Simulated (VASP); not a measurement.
# GW on SnS2, part 3 of 4

Aim: the quasiparticle gap of SnS2, and what it costs to get it. The cell is of the CdI2 type, one of the forms listed for this formula. The start joins lattice constants measured in a paper with the fractional positions of a database entry.

VASP 6.6.1, plane waves and PAW; the level of theory is named at each step.

So far, quasiparticle gap on the mesh (eV): step 4 (G0W0, ENCUTGW 100, bands in the sums 160) 2.22. Also gap on the k-mesh (eV): step 3 (empty bands) 1.45.

**6. G0W0, ENCUTGW 140, bands in the sums 256**

This step: G0W0 on PBE; plane waves and PAW (Sn_d_GW, S_GW) (VASP 6.6.1).

ENCUTGW rises to 140 eV and the bands with it, to about the number of plane waves under that cutoff.

File INCAR:

```
SYSTEM = SnS2
PREC = Accurate
ENCUT = 330
ISMEAR = 0
SIGMA = 0.01
LREAL = .FALSE.
GGA = PE
NBANDS = 256
ALGO = EVGW0
NELMGW = 1
ENCUTGW = 140
NOMEGA = 48
PRECFOCK = Fast
NBANDSGW = 24
LWAVE = .FALSE.
LCHARG = .FALSE.
```

File POSCAR:

```
SnS2
1.0
    3.6456000000      0.0000000000      0.0000000000
   -1.8228000000      3.1571820000      0.0000000000
    0.0000000000      0.0000000000      5.8934000000
Sn S
1 2
Direct
    0.0000000000      0.0000000000      0.0000000000
    0.3333333300      0.6666666700      0.2521773073
    0.6666666700      0.3333333300      0.7478226927
```

File KPOINTS:

```
Automatic mesh
0
Gamma
6 6 4
0 0 0
```

The projector-augmented-wave data sets are Sn_d_GW and S_GW (PBE family, release 64).

Started as:

```bash
mpirun -np 8 vasp_std
```

The log of the run:

```text
[banner, memory and clock lines left out]
running    8 mpi-ranks, on    1 nodes
[...]
[... a notice as in an earlier step ...]

|                                                                             |
|           W    W    AA    RRRRR   N    N  II  N    N   GGGG   !!!           |
|           W    W   A  A   R    R  NN   N  II  NN   N  G    G  !!!           |
|           W    W  A    A  R    R  N N  N  II  N N  N  G       !!!           |
|           W WW W  AAAAAA  RRRRR   N  N N  II  N  N N  G  GGG   !            |
|           WW  WW  A    A  R   R   N   NN  II  N   NN  G    G                |
|           W    W  A    A  R    R  N    N  II  N    N   GGGG   !!!           |
|                                                                             |
|     The default for ENCUTGWSOFT is different in this version of VASP.       |
|     please manually set ENCUTGWSOFT =140 in the INCAR file.                 |
|                                                                             |

[...]
total number of BLAS operations      20851.03 Gflops
NQ=  20    0.3333   -0.0000    0.5000,
|.........|.........|.........|.........|.........|.........|.........|.........
 performed      42332000 updates of chi_q(r,r)
 total number of BLAS operations      22119.91 Gflops
NQ=  21    0.5000   -0.0000    0.5000,
|.........|.........|.........|.........|.........|.........|.........|.........
 performed      43991000 updates of chi_q(r,r)
 total number of BLAS operations      22936.37 Gflops
NQ=  22    0.1667    0.1667    0.5000,
|.........|.........|.........|.........|.........|.........|.........|.........
 performed      46301000 updates of chi_q(r,r)
 total number of BLAS operations      24166.81 Gflops
NQ=  23    0.3333    0.1667    0.5000,
|.........|.........|.........|.........|.........|.........|.........|.........
 performed      48980000 updates of chi_q(r,r)
 total number of BLAS operations      25527.96 Gflops
NQ=  24    0.3333    0.3333    0.5000,
|.........|.........|.........|.........|.........|.........|.........|.........
 performed      50430000 updates of chi_q(r,r)
 total number of BLAS operations      26230.17 Gflops
 resolving degeneracies of screened two electron integrals

 calculate QP shifts <psi_nk| G(iteration)W_0 |psi_nk>: iteration 1
 entering main loop
[key lines of the parts left out:]
E-fermi :   4.4870
```

The job ended after 14 min (8 MPI ranks of Intel Xeon Platinum 8259CL at 2.50GHz (Skylake/Cascade Lake), shared host; peak memory 3 GiB).

OUTCAR, selected parts (step 6):

```text
 QP shifts <psi_nk| G(iteration)W_0 |psi_nk>: iteration 1
 for sc-GW calculations column KS-energies equals QP-energies in previous step
 and V_xc(KS)=  KS-energies - (<T + V_ion + V_H > + <T+V_H+V_ion>^1  + <V_x>^1)
 k-point   1 :       0.0000    0.0000    0.0000
  band No.  KS-energies  QP-energies   sigma(KS)   V_xc(KS)     V^pw_x(r,r')   Z            occupation Imag(sigma)
    ...
     10       3.1805       2.5980     -14.0892     -13.2969     -15.8770       0.7353       2.0000       0.1144
     11       3.4436       2.9126     -14.1064     -13.3785     -15.7871       0.7295       2.0000       0.1106
     12       3.4436       2.9126     -14.1064     -13.3785     -15.7871       0.7295       2.0000       0.1106
     13       3.7632       3.1656     -14.2730     -13.4568     -16.1190       0.7322       2.0000       0.1099
     14       5.6862       5.9400     -11.9050     -12.2322      -8.4311       0.7759       0.0000      -0.0261
     15       7.4692       7.6933     -10.1221     -10.4070      -6.0215       0.7866       0.0000      -0.0669
     16       9.2276       9.6148     -10.9459     -11.4486      -6.3148       0.7702       0.0000      -0.1165
     17       9.2276       9.6148     -10.9459     -11.4486      -6.3148       0.7702       0.0000      -0.1165
    ...

[... 1 part as in an earlier step ...]

[... 2 further parts left out ...]
[key lines of the parts left out:]
E-fermi :   4.4870
```

The gap is now 2.275 eV, +52 meV against the GW run before. The mesh misses a band edge: at the starting level the path gave a gap 0.07 eV smaller. Spin-orbit coupling is left out.

**7. Empty bands**

This step: PBE; plane waves and PAW (Sn_d_GW, S_GW) (VASP 6.6.1).

The empty bands are made again, for the run that follows.

File INCAR:

```
SYSTEM = SnS2
PREC = Accurate
ENCUT = 330
ISMEAR = 0
SIGMA = 0.01
LREAL = .FALSE.
GGA = PE
NBANDS = 376
ALGO = Exact
NELM = 1
LWAVE = .TRUE.
LCHARG = .FALSE.
LOPTICS = .TRUE.
NEDOS = 1000
CSHIFT = 0.1
```

POSCAR is that of step 6.

KPOINTS is that of step 6.

Started as:

```bash
mpirun -np 8 vasp_std
```

The log of the run:

```text
[banner, memory and clock lines left out]
running    8 mpi-ranks, on    1 nodes
[...]
[... a notice as in an earlier step ...]

 LDA part: xc-table for (Slater+PW92), standard interpolation
 found WAVECAR, reading the header
  number of bands has changed, file:    19 present:   376
  trying to continue reading WAVECAR, but it might fail
 POSCAR, INCAR and KPOINTS ok, starting setup
[...]
reading WAVECAR
 random initialization beyond band           19
 the WAVECAR file was read successfully
 initial charge from wavefunction
 entering main loop
       N       E                     dE             d eps       ncg     rms          rms(c)
[... 1 cycle as in an earlier step ...]
   1 F= -.13121830E+02 E0= -.13121830E+02  d E =-.359651E-62
 writing wavefunctions
 optical routines
 imaginary and real dielectric function
 recalculating local potential from charge density
 direction            1
 direction            2
 direction            3
```

It took 13 s on 8 MPI ranks; peak memory 1.6 GiB.

OUTCAR, selected parts (step 7):

```text
  Total        1.2035072      1.2035070      0.7336156      0.0000000      0.0000000     -0.0000000
  in kB       28.4265874     28.4265836     17.3278453      0.0000000      0.0000000     -0.0000000
  external PRESSURE =      24.7270054 kB  Pullay stress =       0.0000000 kB

 POSITION                                       TOTAL-FORCE (eV/Angst)
 -----------------------------------------------------------------------------------
      0.00000      0.00000      0.00000        -0.000000      0.000000      0.000000
     -0.00000      2.10479      1.48618         0.000000      0.000000      0.006096
      1.82280      1.05239      4.40722        -0.000000      0.000000     -0.006096
 -----------------------------------------------------------------------------------
    total drift:                               -0.000000     -0.000000      0.000000

[... 3 parts as in an earlier step ...]

[... 2 further parts left out ...]
[key lines of the parts left out:]
E-fermi :   3.8788
```

WAVECAR now holds 376 bands for 26 electrons.

**8. G0W0, ENCUTGW 180, bands in the sums 376**

This step: G0W0 on PBE; plane waves and PAW (Sn_d_GW, S_GW) (VASP 6.6.1).

ENCUTGW rises to 180 eV and the bands with it, to about the number of plane waves under that cutoff.

File INCAR:

```
SYSTEM = SnS2
PREC = Accurate
ENCUT = 330
ISMEAR = 0
SIGMA = 0.01
LREAL = .FALSE.
GGA = PE
NBANDS = 376
ALGO = EVGW0
NELMGW = 1
ENCUTGW = 180
NOMEGA = 48
PRECFOCK = Fast
NBANDSGW = 24
LWAVE = .FALSE.
LCHARG = .FALSE.
```

POSCAR is that of step 7.

KPOINTS is that of step 7.

Started as:

```bash
mpirun -np 8 vasp_std
```

The log of the run:

```text
[banner, memory and clock lines left out]
running    8 mpi-ranks, on    1 nodes
[...]
[... a notice as in an earlier step ...]

|                                                                             |
|           W    W    AA    RRRRR   N    N  II  N    N   GGGG   !!!           |
|           W    W   A  A   R    R  NN   N  II  NN   N  G    G  !!!           |
|           W    W  A    A  R    R  N N  N  II  N N  N  G       !!!           |
|           W WW W  AAAAAA  RRRRR   N  N N  II  N  N N  G  GGG   !            |
|           WW  WW  A    A  R   R   N   NN  II  N   NN  G    G                |
|           W    W  A    A  R    R  N    N  II  N    N   GGGG   !!!           |
|                                                                             |
|     The default for ENCUTGWSOFT is different in this version of VASP.       |
|     please manually set ENCUTGWSOFT =180 in the INCAR file.                 |
|                                                                             |

[...]
total number of BLAS operations      64946.41 Gflops
NQ=  20    0.3333   -0.0000    0.5000,
|.........|.........|.........|.........|.........|.........|.........|.........
 performed      62635000 updates of chi_q(r,r)
 total number of BLAS operations      68769.55 Gflops
NQ=  21    0.5000   -0.0000    0.5000,
|.........|.........|.........|.........|.........|.........|.........|.........
 performed      65095000 updates of chi_q(r,r)
 total number of BLAS operations      71434.69 Gflops
NQ=  22    0.1667    0.1667    0.5000,
|.........|.........|.........|.........|.........|.........|.........|.........
 performed      68511000 updates of chi_q(r,r)
 total number of BLAS operations      75298.83 Gflops
NQ=  23    0.3333    0.1667    0.5000,
|.........|.........|.........|.........|.........|.........|.........|.........
 performed      72468000 updates of chi_q(r,r)
 total number of BLAS operations      79823.09 Gflops
NQ=  24    0.3333    0.3333    0.5000,
|.........|.........|.........|.........|.........|.........|.........|.........
 performed      74621000 updates of chi_q(r,r)
 total number of BLAS operations      82130.55 Gflops
 resolving degeneracies of screened two electron integrals

 calculate QP shifts <psi_nk| G(iteration)W_0 |psi_nk>: iteration 1
 entering main loop
[key lines of the parts left out:]
E-fermi :   4.4870
```

Wall time 30 min (8 MPI ranks); peak memory 4 GiB; 3.2 h of CPU time.

From OUTCAR (step 8):

```text
 QP shifts <psi_nk| G(iteration)W_0 |psi_nk>: iteration 1
 for sc-GW calculations column KS-energies equals QP-energies in previous step
 and V_xc(KS)=  KS-energies - (<T + V_ion + V_H > + <T+V_H+V_ion>^1  + <V_x>^1)
 k-point   1 :       0.0000    0.0000    0.0000
  band No.  KS-energies  QP-energies   sigma(KS)   V_xc(KS)     V^pw_x(r,r')   Z            occupation Imag(sigma)
    ...
     10       3.1805       2.4965     -14.2282     -13.2969     -15.8770       0.7345       2.0000       0.0823
     11       3.4436       2.8119     -14.2449     -13.3785     -15.7871       0.7292       2.0000       0.0854
     12       3.4436       2.8119     -14.2449     -13.3785     -15.7871       0.7292       2.0000       0.0854
     13       3.7632       3.0603     -14.4177     -13.4568     -16.1190       0.7315       2.0000       0.0823
     14       5.6862       5.8462     -12.0258     -12.2322      -8.4311       0.7752       0.0000      -0.0483
     15       7.4692       7.6255     -10.2082     -10.4070      -6.0215       0.7865       0.0000      -0.0954
     16       9.2276       9.5324     -11.0529     -11.4486      -6.3148       0.7703       0.0000      -0.1470
     17       9.2276       9.5324     -11.0529     -11.4486      -6.3148       0.7703       0.0000      -0.1470
    ...

[... 1 part as in an earlier step ...]

[... 2 further parts left out ...]
[key lines of the parts left out:]
E-fermi :   4.4870
```

The gap is now 2.301 eV, +25 meV against the GW run before. The mesh misses a band edge: at the starting level the path gave a gap 0.07 eV smaller. Spin-orbit coupling is left out.

**9. Empty bands**

This step: PBE; plane waves and PAW (Sn_d_GW, S_GW) (VASP 6.6.1).

The empty bands are made again, for the run that follows.

File INCAR:

```
SYSTEM = SnS2
PREC = Accurate
ENCUT = 330
ISMEAR = 0
SIGMA = 0.01
LREAL = .FALSE.
GGA = PE
NBANDS = 504
ALGO = Exact
NELM = 1
LWAVE = .TRUE.
LCHARG = .FALSE.
LOPTICS = .TRUE.
NEDOS = 1000
CSHIFT = 0.1
```

POSCAR is that of step 8.

KPOINTS is that of step 8.

Started as:

```bash
mpirun -np 8 vasp_std
```

The log of the run:

```text
[banner, memory and clock lines left out]
running    8 mpi-ranks, on    1 nodes
[...]
[... a notice as in an earlier step ...]

 LDA part: xc-table for (Slater+PW92), standard interpolation
 found WAVECAR, reading the header
  number of bands has changed, file:    19 present:   504
  trying to continue reading WAVECAR, but it might fail
 POSCAR, INCAR and KPOINTS ok, starting setup
[...]
reading WAVECAR
 random initialization beyond band           19
 the WAVECAR file was read successfully
 initial charge from wavefunction
 entering main loop
       N       E                     dE             d eps       ncg     rms          rms(c)
[... 1 cycle as in an earlier step ...]
   1 F= -.13121830E+02 E0= -.13121830E+02  d E =-.932710-116
 writing wavefunctions
 optical routines
 imaginary and real dielectric function
 recalculating local potential from charge density
 direction            1
 direction            2
 direction            3
```

The job ended after 17 s (8 MPI ranks; peak memory 1.6 GiB).

OUTCAR, selected parts (step 9):

```text
  Total        1.2035072      1.2035070      0.7336156      0.0000000      0.0000000      0.0000000
  in kB       28.4265873     28.4265835     17.3278454      0.0000000      0.0000000      0.0000000
  external PRESSURE =      24.7270054 kB  Pullay stress =       0.0000000 kB

 POSITION                                       TOTAL-FORCE (eV/Angst)
 -----------------------------------------------------------------------------------
      0.00000      0.00000      0.00000         0.000000      0.000000      0.000000
     -0.00000      2.10479      1.48618        -0.000000      0.000000      0.006096
      1.82280      1.05239      4.40722         0.000000      0.000000     -0.006096
 -----------------------------------------------------------------------------------
    total drift:                               -0.000000     -0.000000      0.000000

[... 3 parts as in an earlier step ...]

[... 2 further parts left out ...]
[key lines of the parts left out:]
E-fermi :   3.9235
```

WAVECAR now holds 504 bands for 26 electrons.

**10. G0W0, ENCUTGW 220, bands in the sums 504**

This step: G0W0 on PBE; plane waves and PAW (Sn_d_GW, S_GW) (VASP 6.6.1).

ENCUTGW rises to 220 eV and the bands with it, to about the number of plane waves under that cutoff.

File INCAR:

```
SYSTEM = SnS2
PREC = Accurate
ENCUT = 330
ISMEAR = 0
SIGMA = 0.01
LREAL = .FALSE.
GGA = PE
NBANDS = 504
ALGO = EVGW0
NELMGW = 1
ENCUTGW = 220
NOMEGA = 48
PRECFOCK = Fast
NBANDSGW = 24
LWAVE = .FALSE.
LCHARG = .FALSE.
```

POSCAR is that of step 9.

KPOINTS is that of step 9.

Started as:

```bash
mpirun -np 8 vasp_std
```

The log of the run:

```text
[banner, memory and clock lines left out]
running    8 mpi-ranks, on    1 nodes
[...]
[... a notice as in an earlier step ...]

|                                                                             |
|           W    W    AA    RRRRR   N    N  II  N    N   GGGG   !!!           |
|           W    W   A  A   R    R  NN   N  II  NN   N  G    G  !!!           |
|           W    W  A    A  R    R  N N  N  II  N N  N  G       !!!           |
|           W WW W  AAAAAA  RRRRR   N  N N  II  N  N N  G  GGG   !            |
|           WW  WW  A    A  R   R   N   NN  II  N   NN  G    G                |
|           W    W  A    A  R    R  N    N  II  N    N   GGGG   !!!           |
|                                                                             |
|     The default for ENCUTGWSOFT is different in this version of VASP.       |
|     please manually set ENCUTGWSOFT =220 in the INCAR file.                 |
|                                                                             |

[...]
total number of BLAS operations     161363.84 Gflops
NQ=  20    0.3333   -0.0000    0.5000,
|.........|.........|.........|.........|.........|.........|.........|.........
 performed      84293000 updates of chi_q(r,r)
 total number of BLAS operations     170778.16 Gflops
NQ=  21    0.5000   -0.0000    0.5000,
|.........|.........|.........|.........|.........|.........|.........|.........
 performed      87607000 updates of chi_q(r,r)
 total number of BLAS operations     177512.67 Gflops
NQ=  22    0.1667    0.1667    0.5000,
|.........|.........|.........|.........|.........|.........|.........|.........
 performed      92203000 updates of chi_q(r,r)
 total number of BLAS operations     186631.66 Gflops
NQ=  23    0.3333    0.1667    0.5000,
|.........|.........|.........|.........|.........|.........|.........|.........
 performed      97524000 updates of chi_q(r,r)
 total number of BLAS operations     197105.94 Gflops
NQ=  24    0.3333    0.3333    0.5000,
|.........|.........|.........|.........|.........|.........|.........|.........
 performed     100426000 updates of chi_q(r,r)
 total number of BLAS operations     203145.99 Gflops
 resolving degeneracies of screened two electron integrals

 calculate QP shifts <psi_nk| G(iteration)W_0 |psi_nk>: iteration 1
 entering main loop
[key lines of the parts left out:]
E-fermi :   4.4870
```

Elapsed: 41 min, on 8 MPI ranks; peak memory 5.4 GiB; 4.9 h of CPU time.

From OUTCAR (step 10):

```text
 QP shifts <psi_nk| G(iteration)W_0 |psi_nk>: iteration 1
 for sc-GW calculations column KS-energies equals QP-energies in previous step
 and V_xc(KS)=  KS-energies - (<T + V_ion + V_H > + <T+V_H+V_ion>^1  + <V_x>^1)
 k-point   1 :       0.0000    0.0000    0.0000
  band No.  KS-energies  QP-energies   sigma(KS)   V_xc(KS)     V^pw_x(r,r')   Z            occupation Imag(sigma)
    ...
     10       3.1805       2.4368     -14.3097     -13.2969     -15.8770       0.7343       2.0000       0.0561
     11       3.4436       2.7521     -14.3272     -13.3785     -15.7871       0.7289       2.0000       0.0530
     12       3.4436       2.7521     -14.3272     -13.3785     -15.7871       0.7289       2.0000       0.0530
     13       3.7632       2.9981     -14.5036     -13.4568     -16.1190       0.7309       2.0000       0.0539
     14       5.6862       5.7864     -12.1029     -12.2322      -8.4311       0.7748       0.0000      -0.0748
     15       7.4692       7.5877     -10.2564     -10.4070      -6.0215       0.7864       0.0000      -0.1068
     16       9.2276       9.4886     -11.1098     -11.4486      -6.3148       0.7701       0.0000      -0.1508
     17       9.2276       9.4886     -11.1098     -11.4486      -6.3148       0.7701       0.0000      -0.1508
    ...

[... 1 part as in an earlier step ...]

[... 2 further parts left out ...]
[key lines of the parts left out:]
E-fermi :   4.4870
```

The gap is now 2.314 eV, +13 meV against the GW run before. The mesh misses a band edge: at the starting level the path gave a gap 0.07 eV smaller. Spin-orbit coupling is left out.

[end of part 3 of 4]

[Lines on the potential files, build, host, timing and source positions are cut from VASP's logs without a mark.]

[Logs are printed without paths, hosts, clocks, repeated set-up lines and the standing remarks that a program may print on its own settings, such as how far it seeks lower states.]

[Hosts, paths, dates, database ids (printed as entryN), source tags and the programs' standing remarks are cut or masked in the printed files.]

[Pressures printed for these runs are not shown converged in the cutoff: they can be off by several GPa and have the wrong sign.]

[In band tables of VASP the shares of atoms and orbitals are scaled to a sum of 1 inside the atoms' spheres.]
